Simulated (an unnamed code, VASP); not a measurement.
## TiSe2: VASP beside the unnamed code

One calculation is typed for both programs; each brings its own data sets. How far apart do they land? The cell is taken from a series of runs on this material, whose earlier steps may have relaxed, scaled, displaced or heated it; both programs get it as it stands.

Main program and level: unnamed code; plane waves, with VASP 6.6.1 beside it; PBE.

**1. The starting structure**

Symmetry: P-3m1, No. 164, trigonal system. Conventional cell: a = 3.543 Å, b = 3.543 Å, c = 6.726 Å, α = 90.00°, β = 90.00°, γ = 120.00°. Nearest to Ti lie 6 Se at 2.56 Å. Se has 3 Ti at 2.56 Å nearest. Farther neighbours and most contacts between anions are not listed.

**2. The unnamed code: relaxation of cell and atoms, PBE**

The unnamed code runs on its default PAW (the set named soft_2) files.

The relaxed volume is the usual yardstick between codes: in a stiff, nearly cubic crystal its relative difference is about their pressure difference at one cell divided by the bulk modulus.

Contents of input.yaml:

```yaml
crystal:
  lattice:
    - [3.5427033254, 0.0, 0.0]
    - [-1.7713516627, 3.0680710778, 0.0]
    - [0.0, 0.0, 6.7262006793]
  atoms:
    - { symbol: Ti, position: [0.0, 0.0, 0.0] }
    - { symbol: Se, position: [0.3333333333, 0.6666666667, 0.2299058605] }
    - { symbol: Se, position: [0.6666666667, 0.3333333333, 0.7700941395] }
kpoints:
  mp_grid: { grid: [9, 9, 6] }
hamiltonian:
  xc: pbe
scf:
  occupations: { method: gaussian, width: 0.1 }
output:
  forces: true
  stress: true
  eigenvalues: true
relax:
  adjacent_minimum: "off"
  f_tol: 0.005
  max_steps: 80
  cell: { stress_tol: 0.05 }
```

Launch:

```sh
dft run input.yaml --threads 4 --pin off --max-ram 8192MiB --backend cpu --events-out ev --progress --plain --runs-dir out
```

Numbers of over 12 decimals in the logs are rounded to 6 here.

Log:

```text
Engine: dft, aarch64-unknown-linux-gnu
Pseudopotentials: kind: paw
Pseudopotential: Ti, paw, valence charge 12, recommended cutoff 420 eV (normal), Ti.paw
Pseudopotential: Se, paw, valence charge 16, recommended cutoff 420 eV (normal), Se.paw
Functional definition: PBE
  parameter kappa = 0.804
  parameter beta = 0.066725
  exchange = pbe_x(kappa = kappa, mu = beta*pi^2/3)
  correlation = pbe_c(beta = beta)
Crystal: 3 atoms, lattice volume = 73.109 Å³
Basis set: ecut = 420 eV, 1421 PW (Γ), exchange–correlation on 48×48×90 points (8 copies of the dense FFT grid, shifted against one another)
Bands: 27, of which v1, the nominal top of the filled ones, is band 22 counted from 1 (21 counted from 0)
Symmetry: 12 space group operations
Space group: P-3m1 (ITA 164), of the structure as read, at distance tolerance 4.2e-5 Å
k-points: 62 of 486
Non-local potential: Ti, projectors of the file, l = 0: 3, l = 1: 2, l = 2: 3, l = 3: 1
Non-local potential: Se, projectors of the file, l = 0: 2, l = 1: 2, l = 2: 3, l = 3: 1
PAW form: soft (Blöchl's): semilocal exchange-correlation on the pseudo side does not see the compensation charge
PAW one-centre angular grid: Ti, 590 points (default); XC on 64 Gauss nodes
PAW one-centre angular grid: Se, 590 points (default); XC on 64 Gauss nodes
Initial density: superposition of atomic densities (neutral atoms: chi_scale 0, normalization atom), corrected by the library's trained network
Initial wavefunctions: pseudopotential atomic-orbital guess
Functional: x = pbe(κ = 0.804, μ = 0.219515), c = pbe(β = 0.066725)
SCF iter   1: F=—  HF=-13441.207043 eV  |F-HF|=—  |Δ(HF+E_count)|=         —  Δρ=3.13e-3  dr2=1.44e-2  ethr=1.77e-3  ⟨swp⟩=5.2  Hψ=6410  notcnv=0
preconditioner: auto → LDOS  [metal: Δε(μ)=0.060 eV  Ē_g=7.041 eV  σ=0.100 eV  W_gap=0.33  n_scr=22 (ndim 8)  ℏωp=17.4 eV  f_vac=0.151  D(μ)=0.68/eV (n_scr^D=2)  β→1.0]
SCF iter   2: F=—  HF=-13441.215128 eV  |F-HF|=—  |Δ(HF+E_count)|=   8.09e-3  Δρ=7.38e-3  dr2=8.36e-2  ethr=3.27e-5  ⟨swp⟩=2.0  Hψ=2913  notcnv=0  defer=39
SCF iter   3: F=—  HF=-13441.206294 eV  |F-HF|=—  |Δ(HF+E_count)|=   8.83e-3  Δρ=4.47e-4  dr2=3.77e-4  ethr=3.27e-5  ⟨swp⟩=2.0  Hψ=2284  notcnv=0  defer=39
SCF iter   4: F=—  HF=-13441.206272 eV  |F-HF|=—  |Δ(HF+E_count)|=   2.14e-5  Δρ=1.25e-4  dr2=1.79e-5  ethr=8.58e-7  ⟨swp⟩=2.0  Hψ=2110  notcnv=0  defer=39
SCF iter   5: F=—  HF=-13441.206340 eV  |F-HF|=—  |Δ(HF+E_count)|=   6.71e-5  Δρ=2.12e-5  dr2=3.56e-7  ethr=4.06e-8  ⟨swp⟩=2.9  Hψ=3034  notcnv=0  defer=39
SCF iter   6: F=-13441.206340 eV  HF=-13441.206340 eV  |F-HF|=2.13e-8  |Δ(HF+E_count)|=   1.57e-7  Δρ=5.93e-6  dr2=2.28e-8  ethr=2.27e-10  ⟨swp⟩=7.3  Hψ=7197  notcnv=0
SCF 1 converged in 6 iterations: F = -13441.206340 eV  dr2 = 2.28e-8
  greatest PAW one-centre occupation: 1.000 electrons in one spin orbital (limit 2), on the Se atom at site 2 (counted from 0), in its partial waves of l = 2
relax step   1: F+E_penalty+E_count = -13441.20633971 eV  Δ(F+E_penalty+E_count) = +0.000e0 eV  max|allowed force component| = 4.108e-4 eV/Å  Δτ_max = 0.0000 Å  P = -0.002 GPa  Ω = 73.109 Å³  (6 SCF iters, dr2 threshold 1.00e-7 eV, accepted)
Initial density: handed on by an earlier stage of this run
Initial wavefunctions: pseudopotential atomic-orbital guess (no wavefunctions were taken with the density)
iter 1 solved again at ethr=1.00e-7 eV; its pass at ethr=3.10e-3 eV (dr2=4.42e-5 eV) is discarded
SCF iter   1: F=—  HF=-13441.206265 eV  |F-HF|=—  |Δ(HF+E_count)|=         —  Δρ=5.89e-6  dr2=1.90e-8  ethr=1.00e-7  ⟨swp⟩=3.4  Hψ=10350  notcnv=0
preconditioner: auto → LDOS  [metal: Δε(μ)=0.061 eV  Ē_g=7.003 eV  σ=0.100 eV  W_gap=0.33  n_scr=22 (ndim 8)  ℏωp=17.4 eV  f_vac=0.151  D(μ)=0.69/eV (n_scr^D=2)  β→1.0]
SCF iter   2: F=—  HF=-13441.206340 eV  |F-HF|=—  |Δ(HF+E_count)|=   7.44e-5  Δρ=3.31e-6  dr2=1.30e-8  ethr=4.31e-11  ⟨swp⟩=3.0  Hψ=3385  notcnv=0
SCF iter   3: F=—  HF=-13441.206340 eV  |F-HF|=—  |Δ(HF+E_count)|=   1.33e-8  Δρ=8.67e-7  dr2=4.89e-10  ethr=2.96e-11  ⟨swp⟩=2.0  Hψ=2972  notcnv=0
SCF iter   4: F=—  HF=-13441.206340 eV  |F-HF|=—  |Δ(HF+E_count)|=  3.95e-10  Δρ=5.80e-7  dr2=2.96e-10  ethr=1.11e-12  ⟨swp⟩=2.0  Hψ=3042  notcnv=0
SCF iter   5: F=—  HF=-13441.206340 eV  |F-HF|=—  |Δ(HF+E_count)|=  4.55e-11  Δρ=1.11e-7  dr2=3.07e-11  ethr=1.00e-12  ⟨swp⟩=2.0  Hψ=2042  notcnv=0
SCF iter   6: F=-13441.206340 eV  HF=-13441.206340 eV  |F-HF|=9.09e-12  |Δ(HF+E_count)|=  5.46e-12  Δρ=5.70e-8  dr2=3.90e-12  ethr=1.00e-12  ⟨swp⟩=6.2  Hψ=6919  notcnv=0
SCF 2 converged in 6 iterations: F = -13441.206340 eV  dr2 = 3.90e-12
relax step   2: F+E_penalty+E_count = -13441.20633973 eV  Δ(F+E_penalty+E_count) = -2.065e-8 eV  max|allowed force component| = 3.758e-4 eV/Å  Δτ_max = 0.0000 Å  P = -0.002 GPa  Ω = 73.109 Å³  stress off target by 3.06e-3 GPa  SCF on the basis re-selected at this cell (its energy is not comparable with the rows above)  (6 SCF iters)
basis re-selected at this cell: Δ(F+E_penalty+E_count) = -2.065e-8 eV, ΔP = +0.000 GPa vs the last step (what re-selecting the basis moved, of the pressure what is left beyond the Pulay correction that the steps carried, after the strain that the cell walked since its last selection, with what the two solves' SCF thresholds leave and, on support functions, any second-order correction that the steps lacked; it is no m [...]
SCF converged after 6 iterations
Free energy (F): -13441.206340 eV
Harris-Foulkes:  -13441.206340 eV  (|F-HF|=9.09e-12)
Internal energy: -13441.202866 eV  (E = F + TS)
E sigma→0 (E₀):  -13441.204603 eV
Entropy (-TS):   -0.003474 eV (-1.158 meV/atom)
Fermi energy:    7.912679 eV
--- Per-component energies (eV) ---
  E_band       = -993.958087
  E_kinetic    = 508.379973
  E_local      = -6634.595943  (includes V_loc(G=0)·N_el)
  E_nonlocal   = -1185.221400
  E_hartree    = 3183.618544
  E_xc         = -306.502219
  E_vxc        = -319.061829  (∫ρ·V_xc dr)
  E_paw        = -4868.833610  (= ΣΔE_a)
  E_vpaw       = 269.305131  (= ΣTr[D̂ρ^β])
  E_aug_tail   = -0.001091  (compensation charges beyond the density's cutoff)
  E_ewald      = -4138.047119
  E_smearing   = -0.003474  (= −TS)
  E_closure    = 0.000000  (closes the sum)
  Σ components = -13441.206340   (vs F -13441.206340, Δ=0.00e0)
--- Forces (eV/Å), atoms counted from 1 ---
  atom   1  Ti     0.00000000    -0.00000000     0.00000000
  atom   2  Se     0.00000000    -0.00000000     0.00037584
  atom   3  Se     0.00000000     0.00000000    -0.00037584
  max |Σ_I F_I| component: 5.78e-19 eV/Å
--- Stress (GPa, compression-positive) ---
       -0.003062       0.000000      -0.000000
        0.000000      -0.003062       0.000000
       -0.000000       0.000000       0.001024
  P = ⅓ Tr σ = -0.0017 GPa (-0.017 kbar)
--- Band table (eV; the first three rows and the last of 62) ---
  k-point 0: bands = [... 18 lower, 5.7602, 7.3671, 8.4104, 8.4104, 8.4331, 8.4331, 8.6050, 11.3791, ... 1 higher]
  k-point 1: bands = [... 18 lower, 5.7630, 6.9606, 8.4089, 8.4089, 8.4208, 8.4208, 8.7702, 11.4006, ... 1 higher]
  k-point 2: bands = [... 18 lower, 5.7688, 6.2587, 8.3935, 8.3935, 8.4088, 8.4088, 8.9462, 11.4434, ... 1 higher]
  k-point 61: bands = [... 18 lower, 4.0966, 5.1848, 5.7812, 5.7812, 9.0670, 9.2934, 9.2934, 11.0549, ... 1 higher]
--- Relaxed structure (1 steps of the walk, 1 accepted, 1 SCFs on fresh bases) ---
  F+E_penalty+E_count = -13441.20633973 eV   max|allowed force component| = 3.758e-4 eV/Å   (the final SCF, on the basis selected at the relaxed cell)
  cell:  # Å, volume = 73.1089 Å³
    - [3.542703, 0.0, 0.0]
    - [-1.771352, 3.068071, 0.0]
    - [0.0, 0.0, 6.7262006793]
  atoms:
    - { symbol: Ti, position: [0.0, 0.0, 0.0] }
    - { symbol: Se, position: [0.333333, 0.666667, 0.229906] }
    - { symbol: Se, position: [0.666667, 0.333333, 0.770094] }
```

Elapsed: 3.1 s, on 4 threads of Arm Neoverse V2, shared host; peak memory 0.45 GiB.

**3. VASP: relaxation of cell and atoms, PBE**

The same cell, functional, mesh and smearing now go to VASP, with its own data sets.

Lines of VASP's logs that name or quote its potential files are left out.

Contents of INCAR:

```
SYSTEM = TiSe2
PREC = Accurate
ENCUT = 500
EDIFF = 1E-07
NELM = 120
ISMEAR = 0
SIGMA = 0.1
LREAL = .FALSE.
ALGO = Normal
GGA = PE
NBANDS = 18
LASPH = .TRUE.
LORBIT = 11
LWAVE = .FALSE.
LCHARG = .FALSE.
ISIF = 3
IBRION = 2
NSW = 80
EDIFFG = -0.005
GGA_COMPAT = .FALSE.
NELMIN = 4
```

Contents of POSCAR:

```
TiSe2
1.0
    3.5427030000      0.0000000000      0.0000000000
   -1.7713520000      3.0680710000      0.0000000000
    0.0000000000      0.0000000000      6.7262010000
Ti Se
1 2
Direct
    0.0000000000      0.0000000000      0.0000000000
    0.3333334817      0.6666667753      0.2299058562
    0.6666668005      0.3333332247      0.7700941438
```

Contents of KPOINTS:

```
Automatic mesh
0
Gamma
9 9 6
0 0 0
```

The projector-augmented-wave data sets are Ti_sv and Se (PBE family, release 64).

Launch:

```sh
mpirun -np 1 vasp_std
```

Log:

```text
[banner, memory and clock lines left out]
running    1 mpi-ranks, on    1 nodes
 distrk:  each k-point on    1 cores,    1 groups
 distr:  one band on    1 cores,    1 groups

 POSCAR found type information on POSCAR TiSe
 POSCAR found :  2 types and       3 ions
 LDA part: xc-table for (Slater+PW92), standard interpolation
 POSCAR, INCAR and KPOINTS ok, starting setup
 FFT: planning ... GRIDC
 FFT: planning ... GRID_SOFT
 FFT: planning ... GRID
 WAVECAR not read
 entering main loop
       N       E                     dE             d eps       ncg     rms          rms(c)
DAV:   1     0.197890863680E+03    0.19789E+03   -0.11173E+04  2232   0.124E+03
DAV:   2    -0.126711873308E+01   -0.19916E+03   -0.19437E+03  2416   0.322E+02
DAV:   3    -0.206814898285E+02   -0.19414E+02   -0.18940E+02  3268   0.961E+01
DAV:   4    -0.213648454607E+02   -0.68336E+00   -0.68215E+00  2874   0.172E+01
DAV:   5    -0.213928217257E+02   -0.27976E-01   -0.27967E-01  3270   0.302E+00    0.122E+01
DAV:   6    -0.199088792638E+02    0.14839E+01   -0.34037E+01  2424   0.438E+01    0.119E+01
DAV:   7    -0.185580491164E+02    0.13508E+01   -0.24765E+01  2820   0.337E+01    0.505E+00
DAV:   8    -0.182537621507E+02    0.30429E+00   -0.32670E+00  2440   0.138E+01    0.199E+00
DAV:   9    -0.182147228444E+02    0.39039E-01   -0.24000E-01  2482   0.374E+00    0.729E-01
DAV:  10    -0.182115853892E+02    0.31375E-02   -0.40317E-02  2616   0.145E+00    0.240E-01
DAV:  11    -0.182125022037E+02   -0.91681E-03   -0.87313E-03  2652   0.687E-01    0.205E-01
DAV:  12    -0.182118089999E+02    0.69320E-03   -0.31591E-03  2588   0.404E-01    0.386E-02
DAV:  13    -0.182118346978E+02   -0.25698E-04   -0.99306E-05  2596   0.867E-02    0.357E-02
DAV:  14    -0.182118171385E+02    0.17559E-04   -0.15358E-04  3112   0.855E-02    0.895E-03
DAV:  15    -0.182118187070E+02   -0.15685E-05   -0.97034E-06  2454   0.275E-02    0.345E-03
DAV:  16    -0.182118187015E+02    0.55220E-08   -0.12575E-06  2518   0.817E-03    0.207E-03
DAV:  17    -0.182118187226E+02   -0.21108E-07   -0.42537E-08  1616   0.188E-03
   1 F= -.18211819E+02 E0= -.18210079E+02  d E =-.182118E+02
 curvature:   0.00 expect dE= 0.000E+00 dE for cont linesearch  0.000E+00
 trial: gam= 0.00000 g(F)=  0.262E-04 g(S)=  0.618E-04 ort = 0.000E+00 (trialstep = 0.100E+01)
 search vector abs. value=  0.880E-04
 bond charge predicted
       N       E                     dE             d eps       ncg     rms          rms(c)
DAV:   1    -0.182125149003E+02   -0.69620E-03   -0.15103E-02  2450   0.136E+00    0.236E-01
DAV:   2    -0.182125548903E+02   -0.39990E-04   -0.11881E-02  2738   0.900E-01    0.172E-01
DAV:   3    -0.182118518787E+02    0.70301E-03   -0.48081E-03  2550   0.468E-01    0.520E-02
DAV:   4    -0.182118111555E+02    0.40723E-04   -0.31135E-04  2430   0.148E-01    0.133E-02
DAV:   5    -0.182118152238E+02   -0.40682E-05   -0.18421E-05  2830   0.301E-02    0.931E-03
DAV:   6    -0.182118183689E+02   -0.31451E-05   -0.81685E-06  3844   0.129E-02    0.588E-03
DAV:   7    -0.182118186989E+02   -0.32994E-06   -0.23830E-06  2524   0.907E-03    0.121E-03
DAV:   8    -0.182118187680E+02   -0.69114E-07   -0.51919E-07  2868   0.385E-03
   2 F= -.18211819E+02 E0= -.18210071E+02  d E =-.453801E-07
 trial-energy change:   -0.000000  1 .order   -0.000004   -0.000088    0.000079
 step:   0.4872(harm=  0.5265)  dis= 0.00039  next Energy=   -18.211840 (dE=-0.209E-04)
 bond charge predicted
       N       E                     dE             d eps       ncg     rms          rms(c)
DAV:   1    -0.182120212402E+02   -0.20254E-03   -0.39661E-03  2408   0.699E-01    0.121E-01
DAV:   2    -0.182120283409E+02   -0.71007E-05   -0.30652E-03  2748   0.458E-01    0.879E-02
DAV:   3    -0.182118464367E+02    0.18190E-03   -0.12718E-03  2546   0.240E-01    0.275E-02
DAV:   4    -0.182118357144E+02    0.10722E-04   -0.85700E-05  2420   0.781E-02    0.695E-03
DAV:   5    -0.182118376374E+02   -0.19230E-05   -0.49119E-06  2822   0.159E-02    0.471E-03
DAV:   6    -0.182118392539E+02   -0.16164E-05   -0.20593E-06  3782   0.635E-03    0.298E-03
DAV:   7    -0.182118397830E+02   -0.52916E-06   -0.63106E-07  2468   0.461E-03    0.551E-04
DAV:   8    -0.182118397728E+02    0.10231E-07   -0.12208E-07  1876   0.195E-03
   3 F= -.18211840E+02 E0= -.18210096E+02  d E =-.210502E-04
 curvature:  -0.26 expect dE=-0.353E-06 dE for cont linesearch -0.498E-07
 trial: gam=-0.03117 g(F)=  0.103E-05 g(S)=  0.317E-06 ort = 0.409E-05 (trialstep = 0.897E+00)
 search vector abs. value=  0.118E-05
 reached required accuracy - stopping structural energy minimisation
```

OUTCAR, selected parts (step 3):

```text
ion  position               nearest neighbor table
   1  0.000  0.000  0.000-   3 2.56   2 2.56   2 2.56   3 2.56   2 2.56   3 2.56
   2  0.333  0.667  0.230-   1 2.56   1 2.56   1 2.56
   3  0.667  0.333  0.770-   1 2.56   1 2.56   1 2.56

  LATTYP: Found a hexagonal cell.
 ALAT       =     3.5427030000
 C/A-ratio  =     1.8986070805

 Subroutine GETGRP returns: Found 12 space group operations
 (whereof 12 operations were pure point group operations)

The static configuration has the point symmetry D_3d.

 Found     62 irreducible k-points:

   k-points           NKPTS =     62   k-points in BZ     NKDIM =     62   number of bands    NBANDS=     18

   dimension x,y,z NGX =    28 NGY =   28 NGZ =   50
   dimension x,y,z NGXF=    56 NGYF=   56 NGZF=  100

   ENCUT  =  500.0 eV  36.75 Ry    6.06 a.u.   6.46  6.46 12.26*2*pi/ulx,y,z

   NELECT =      24.0000    total number of electrons

 k-points in reciprocal lattice and weights: Automatic mesh
   0.00000000  0.00000000  0.00000000       0.002
   0.11111111  0.00000000  0.00000000       0.012
   0.22222222 -0.00000000  0.00000000       0.012
   0.33333333 -0.00000000  0.00000000       0.012
   0.44444444 -0.00000000  0.00000000       0.012
   0.11111111  0.11111111  0.00000000       0.012
   0.22222222  0.11111111  0.00000000       0.025
   0.33333333  0.11111111  0.00000000       0.025
   0.44444444  0.11111111  0.00000000       0.012
[...]
0.33333333  0.22222222  0.50000000       0.025
   0.33333333  0.33333333  0.50000000       0.004

 average (electrostatic) potential at core
       1 -78.1550       2 -54.3087       3 -54.3087

 E-fermi :   3.5789

 k-point     1 :       0.0000    0.0000    0.0000
  band No.  band energies     occupation
    ...
      6      -8.9930      2.00000
      7      -1.1907      2.00000
      8       1.4317      2.00000
      9       1.4317      2.00000
     10       3.0370      2.00000
     11       4.0739      0.00000
     12       4.0739      0.00000
     13       4.1032      0.00000
     14       4.1032      0.00000
     15       4.2691      0.00000
    ...

 k-point     2 :       0.1111    0.0000    0.0000
  band No.  band energies     occupation
    ...
      8       1.0527      2.00000
      9       1.4653      2.00000
     10       2.8569      2.00000
     11       3.1977      2.00000
     12       3.3939      1.99110
     13       4.1372      0.00000
     14       4.6624      0.00000
     15       4.7012      0.00000
     16       6.5629      0.00000
     17       6.9367      0.00000
    ...

 k-point     3 :       0.2222   -0.0000    0.0000
  band No.  band energies     occupation
    ...
      8       0.3914      2.00000
      9       1.2515      2.00000
     10       1.5128      2.00000
     11       2.8353      2.00000
     12       2.9769      2.00000
     13       3.9596      0.00000
     14       4.9542      0.00000
     15       5.0017      0.00000
     16       6.3757      0.00000
     17       6.8530      0.00000
    ...

  Total       -0.0027131     -0.0027131      0.0022329      0.0000000      0.0000000      0.0000000
  in kB       -0.0594078     -0.0594078      0.0488933      0.0000000      0.0000000      0.0000000
  external PRESSURE =      -0.0233075 kB  Pullay stress =       0.0000000 kB

  energy-cutoff  :      500.00
  volume of cell :       73.17
      direct lattice vectors                 reciprocal lattice vectors
     3.543559149 -0.000000000  0.000000000     0.282202147  0.162929521 -0.000000000
    -1.771780075  3.068812447 -0.000000000     0.000000000  0.325858949  0.000000000
     0.000000000 -0.000000000  6.728523209    -0.000000000  0.000000000  0.148621023

 POSITION                                       TOTAL-FORCE (eV/Angst)
 -----------------------------------------------------------------------------------
      0.00000     -0.00000      0.00000        -0.000000     -0.000000      0.000000
     -0.00000      2.04588      1.54731        -0.000000      0.000000      0.003274
      1.77178      1.02294      5.18121         0.000000     -0.000000     -0.003274
 -----------------------------------------------------------------------------------
    total drift:                               -0.000336     -0.000000     -0.000000

  FREE ENERGIE OF THE ION-ELECTRON SYSTEM (eV)
  ---------------------------------------------------
  free  energy   TOTEN  =       -18.2118397728 eV

  energy  without entropy=      -18.2083524887  energy(sigma->0) =      -18.21009613

 reached required accuracy - stopping structural energy minimisation

 total charge
# of ion       s       p       d       tot
------------------------------------------
    1        2.179   6.158   1.808  10.145
    2        1.472   2.355   0.032   3.859
    3        1.472   2.355   0.032   3.859
--------------------------------------------------
tot          5.123  10.868   1.872  17.863

[... 3 further parts left out ...]
```

CONTCAR:

```
TiSe2
   1.00000000000000
     3.5435591491406164   -0.0000000001395257    0.0000000000000000
    -1.7717800748119739    3.0688124471228186   -0.0000000000000000
     0.0000000000000000   -0.0000000000000000    6.7285232088017342
  Ti              Se
     1     2
Direct
     0.0000000000000000    0.0000000000000000    0.0000000000000000
     0.3333334817000022    0.6666667753000013    0.2299634654354908
     0.6666668005000034    0.3333332246999987    0.7700365345645092
```

**4. Side by side**

Known differences besides the potentials themselves: the data sets hold 44 valence electrons in the unnamed code (on its default PAW (the set named soft_2) files) and 24 in VASP; the cutoff is 420 eV in the unnamed code and 500 eV in VASP; the unnamed code adds a Pulay correction to the stress that steers its cell, VASP none. Total energies have different zeros and are not compared.

Both answers:

| quantity | unnamed code | VASP | difference |
| --- | --- | --- | --- |
| volume (Å³) | 73.11 | 73.17 | -0.08 % |
| edge a after relaxation, in the typed setting (Å) | 3.543 | 3.544 | -0.03 % |
| edge c after relaxation, in the typed setting (Å) | 6.726 | 6.729 | -0.03 % |

**5. What came out**

```json
{
  "difference in volume (relaxation of cell and atoms, PBE)": "-0.083 %"
}
```

**Reading.** The difference in volume is -0.083 % (relaxation of cell and atoms, PBE), within the 1.2 % picked in this series as the mark of a large difference, as far as the stopping tolerances let one tell. The data sets hold unlike numbers of valence electrons (44 in the unnamed code and 24 in VASP), so part of the differences may come from the potentials. How closely two codes agree says nothing of how well the functional describes the real material.

[Lines on the potential files, build, host, timing and source positions are cut from VASP's logs without a mark.]

[Logs are printed without paths, hosts, clocks, repeated set-up lines and the standing remarks that a program may print on its own settings, such as how far it seeks lower states.]

[Hosts, paths, dates, database ids (printed as entryN), source tags and the programs' standing remarks are cut or masked in the printed files.]

[VASP runs that did not converge can be left out without a line of their own.]
